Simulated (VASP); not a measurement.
# NbRu (Pm-3m) in VASP: single point with PBEsol

Aim: the single point of NbRu with PBEsol.

All numbers are computed with VASP 6.6.1; they aren't measurements. Logs are shortened: lines on timing, memory, paths and dates and some standing lists are left out, and cuts for length are marked.

## Step 1: The cell of the first run

Symmetry: Pm-3m, No. 221, cubic system. The conventional cell has a = 3.184 Å, b = 3.184 Å, c = 3.184 Å, α = 90.00°, β = 90.00°, γ = 90.00°. Nb (site symmetry m-3m) has 8 Ru at 2.76 Å and 6 Nb at 3.18 Å within 3.6 Å. Within 3.6 Å of Ru (site symmetry m-3m) lie 8 Nb at 2.76 Å and 6 Ru at 3.18 Å.

## Step 2: Single point, PBEsol

Input file INCAR:

```
PREC = Accurate
ENCUT = 520
EDIFF = 1E-6
ISMEAR = -1
SIGMA = 0.05
LREAL = F
LASPH = T
NELM = 60
ALGO = Normal
ISIF = 2
LWAVE = F
LCHARG = F
GGA = PS
NBANDS = 20
```

Input file KPOINTS:

```
regular mesh
0
Gamma
  9 9 9
```

Input file POSCAR:

```
NbRu
1.0
    3.1840000000      0.0000000000      0.0000000000
    0.0000000000      3.1840000000      0.0000000000
    0.0000000000      0.0000000000      3.1840000000
Nb Ru
1 1
Direct
    0.0000000000      0.0000000000      0.0000000000
    0.5000000000      0.5000000000      0.5000000000
```

Potentials or basis: VASP PAW PBE potentials, release 64 (Nb_sv, Ru_pv).

Launch:

```sh
> cat potpaw_PBE.64/Nb_sv/POTCAR potpaw_PBE.64/Ru_pv/POTCAR > POTCAR
> mpirun -np 1 vasp_std > vasp.out
```

OUTCAR:

```text
PREC = Accurate
   ENCUT = 520
   EDIFF = 1E-6
   ISMEAR = -1
   LREAL = F
   LASPH = T
   NELM = 60
   ISIF = 2
   GGA = PS

 ion  position               nearest neighbor table
   1  0.000  0.000  0.000-   2 2.76   2 2.76   2 2.76   2 2.76   2 2.76   2 2.76   2 2.76   2 2.76

   2  0.500  0.500  0.500-   1 2.76   1 2.76   1 2.76   1 2.76   1 2.76   1 2.76   1 2.76   1 2.76

  LATTYP: Found a simple cubic cell.
 ALAT       =     3.1840000000

  Lattice vectors:

 A1 = (   3.1840000000,   0.0000000000,   0.0000000000)
 A2 = (   0.0000000000,   3.1840000000,   0.0000000000)
 A3 = (   0.0000000000,   0.0000000000,   3.1840000000)

Analysis of symmetry for initial positions (statically):
=====================================================================
 Subroutine PRICEL returns:
 Original cell was already a primitive cell.

 Routine SETGRP: Setting up the symmetry group for a
 simple cubic supercell.

 Subroutine GETGRP returns: Found 48 space group operations
 (whereof 48 operations were pure point group operations)
 out of a pool of 48 trial point group operations.

The static configuration has the point symmetry O_h .

Analysis of symmetry for dynamics (positions and initial velocities):
=====================================================================
 Subroutine PRICEL returns:
 Original cell was already a primitive cell.

 Routine SETGRP: Setting up the symmetry group for a
 simple cubic supercell.

 Subroutine GETGRP returns: Found 48 space group operations
 (whereof 48 operations were pure point group operations)
 out of a pool of 48 trial point group operations.

The dynamic configuration has the point symmetry O_h .

 Subroutine INISYM returns: Found 48 space group operations
 (whereof 48 operations are pure point group operations),
 and found     1 'primitive' translations

----------------------------------------------------------------------------------------

                                     Primitive cell

  volume of cell :      32.2789

  direct lattice vectors                    reciprocal lattice vectors
     3.184000000  0.000000000  0.000000000     0.314070352  0.000000000  0.000000000
     0.000000000  3.184000000  0.000000000     0.000000000  0.314070352  0.000000000
     0.000000000  0.000000000  3.184000000     0.000000000  0.000000000  0.314070352

  length of vectors
     3.184000000  3.184000000  3.184000000     0.314070352  0.314070352  0.314070352

  position of ions in fractional coordinates (direct lattice)
[... 71 lines left out ...]
   ISTART =      0    job   : 0-new  1-cont  2-samecut
   ICHARG =      2    charge: 1-file 2-atom 10-const
   ISPIN  =      1    spin polarized calculation?
   LNONCOLLINEAR =      F non collinear calculations
   LSORBIT =      F    spin-orbit coupling
   LASPH  =      T    aspherical Exc in radial PAW
   ENCUT  =  520.0 eV  38.22 Ry    6.18 a.u.   5.92  5.92  5.92*2*pi/ulx,y,z
   NELM   =     60;   NELMIN=  2; NELMDL= -5     # of ELM steps
   EDIFF  = 0.1E-05   stopping-criterion for ELM
   LREAL  =      F    real-space projection
   EDIFFG = 0.1E-04   stopping-criterion for IOM
   NSW    =      0    number of steps for IOM
   IBRION =     -1    ionic relax: 0-MD 1-quasi-New 2-CG
   NFREE  =      0    steps in history (QN), initial steepest desc. (CG)
   ISIF   =      2    stress and relaxation
   ISYM   =      2    0-nonsym 1-usesym 2-fastsym
   POTIM  = 0.5000    time-step for ionic-motion
   TEBEG  =    0.0;   TEEND  =   0.0 temperature during run
   PSTRESS=    0.0 pullay stress
   NELECT =      27.0000    total number of electrons
   NUPDOWN=      -1.0000    fix difference up-down
   EMIN   =  10.00;   EMAX   =-10.00  energy-range for DOS
   EFERMI =   0.00;   METHOD = LEGACY
   ISMEAR =    -1;   SIGMA  =   0.05  broadening in eV -4-tet -1-fermi 0-gaus
   EFERMI_NEDOS =   21; number of points for ismear=-14 and -15
   IALGO  =     38    algorithm
   IMIX   =      4    mixing-type and parameters
     AMIX     =   0.40;   BMIX     =  1.00
     AMIX_MAG =   1.60;   BMIX_MAG =  1.00
  volume/ion in A,a.u.               =      16.14       108.91
  Fermi-wavevector in a.u.,A,eV,Ry     =   1.542492  2.914888 32.372107  2.379283
  Thomas-Fermi vector in A             =   2.648289
   LORBIT       =      0    0 simple, 1 ext, 2 COOP (PROOUT), +10 PAW based schemes
   GGA     = PS    functional components
   LHFCALC =     F    Hartree Fock is set to
   AEXX    =    0.0000 exact exchange contribution
   IVDW    =     0    specifies the selected vdW correction
   LEPSILON=     F    determine dielectric tensor
   LRPA    =     F    only Hartree local field effects (RPA)
 non-spin polarized calculation
  energy-cutoff  :      520.00
  volume of cell :       32.28
 maximum number of plane-waves:       895
 NGX is ok and might be reduce to    24
   NGX = 11   NGY = 11   NGZ = 11

 number of electron      26.9999997 magnetization

 Free energy of the ion-electron system (eV)
  ---------------------------------------------------
  ext. energy  EPLUGINS =         0.00000000
  ---------------------------------------------------
  free energy    TOTEN  =       -21.39069945 eV

  energy without entropy =      -21.36126642  energy(sigma->0) =      -21.37598293

 E-fermi :  12.1951     XC(G=0): -13.2326

 val. band max:       12.1715454763   @ k =   0.2222   0.1111   0.0000
 cond. band min:      12.2077853966   @ k =   0.3333   0.3333   0.0000
 fundamental gap:      0.0362399204
 Fermi energy:        12.1951005420

 k-point     1 :       0.0000    0.0000    0.0000
  band No.  band energies     occupation
      1     -43.3234      2.00000
      2     -30.8340      2.00000
      3     -30.8340      2.00000
      4     -30.8340      2.00000
      5     -19.2085      2.00000
      6     -19.2085      2.00000
[... 541 lines left out ...]
     19      17.2851      0.00000
     20      22.5881      0.00000

 [... further k-points ...]
[... 5 lines left out ...]
  --------------------------------------------------------------------------------------
  -------------------------------------------------------------------------------------
  Total       -2.0366467     -2.0366467     -2.0366467     -0.0000000     -0.0000000      0.0000000
  in kB     -101.0897455   -101.0897455   -101.0897455     -0.0000000     -0.0000000      0.0000000
  external PRESSURE =    -101.0897455 kB  Pullay stress =       0.0000000 kB

 VOLUME and BASIS-vectors are now :
 -----------------------------------------------------------------------------
  energy-cutoff  :      520.00
  volume of cell :       32.28
      direct lattice vectors                 reciprocal lattice vectors
     3.184000000  0.000000000  0.000000000     0.314070352  0.000000000  0.000000000
     0.000000000  3.184000000  0.000000000     0.000000000  0.314070352  0.000000000
     0.000000000  0.000000000  3.184000000     0.000000000  0.000000000  0.314070352

 POSITION                                       TOTAL-FORCE (eV/Angst)
 -----------------------------------------------------------------------------------
      0.00000      0.00000      0.00000         0.000000      0.000000      0.000000
      1.59200      1.59200      1.59200         0.000000      0.000000      0.000000
 -----------------------------------------------------------------------------------
    total drift:                                0.000000      0.000000     -0.000000

  FREE ENERGIE OF THE ION-ELECTRON SYSTEM (eV)
  ---------------------------------------------------
  free  energy   TOTEN  =       -21.3906994473 eV

  energy  without entropy=      -21.3612664172  energy(sigma->0) =      -21.37598293
```

stdout:

```text
POSCAR found type information on POSCAR NbRu
 POSCAR found :  2 types and       2 ions
 scaLAPACK will be used
 -----------------------------------------------------------------------------
|                                                                             |
|                                                                             |
|     You enforced a specific xc type in the INCAR file but a different       |
|     I HOPE YOU KNOW WHAT YOU ARE DOING!                                     |
|                                                                             |
 -----------------------------------------------------------------------------

 LDA part: xc-table for (Slater+PW92), standard interpolation
 POSCAR, INCAR and KPOINTS ok, starting setup
 FFT: planning ... GRIDC
 FFT: planning ... GRID_SOFT
 FFT: planning ... GRID
 WAVECAR not read
 entering main loop
```

Run time: 19 s. Hardware: 1 thread of Intel Xeon Platinum 8488C (Sapphire Rapids), shared host; peak memory 0.15 GiB.

Results:

```yaml
Free_energy: -21.3907 eV
Pressure: -10.1 GPa
```

Levels at points of the mesh, in eV from the Fermi level:
| k point | band 11 | band 12 | band 13 | band 14 | band 15 | band 16 |
| --- | --- | --- | --- | --- | --- | --- |
| (0.00, 0.00, 0.00) | -2.26 | -2.26 | -2.26 | 0.82 | 0.82 | 3.37 |

Caveat: the PAW data sets were made with another functional, which shifts forces and pressure a little.
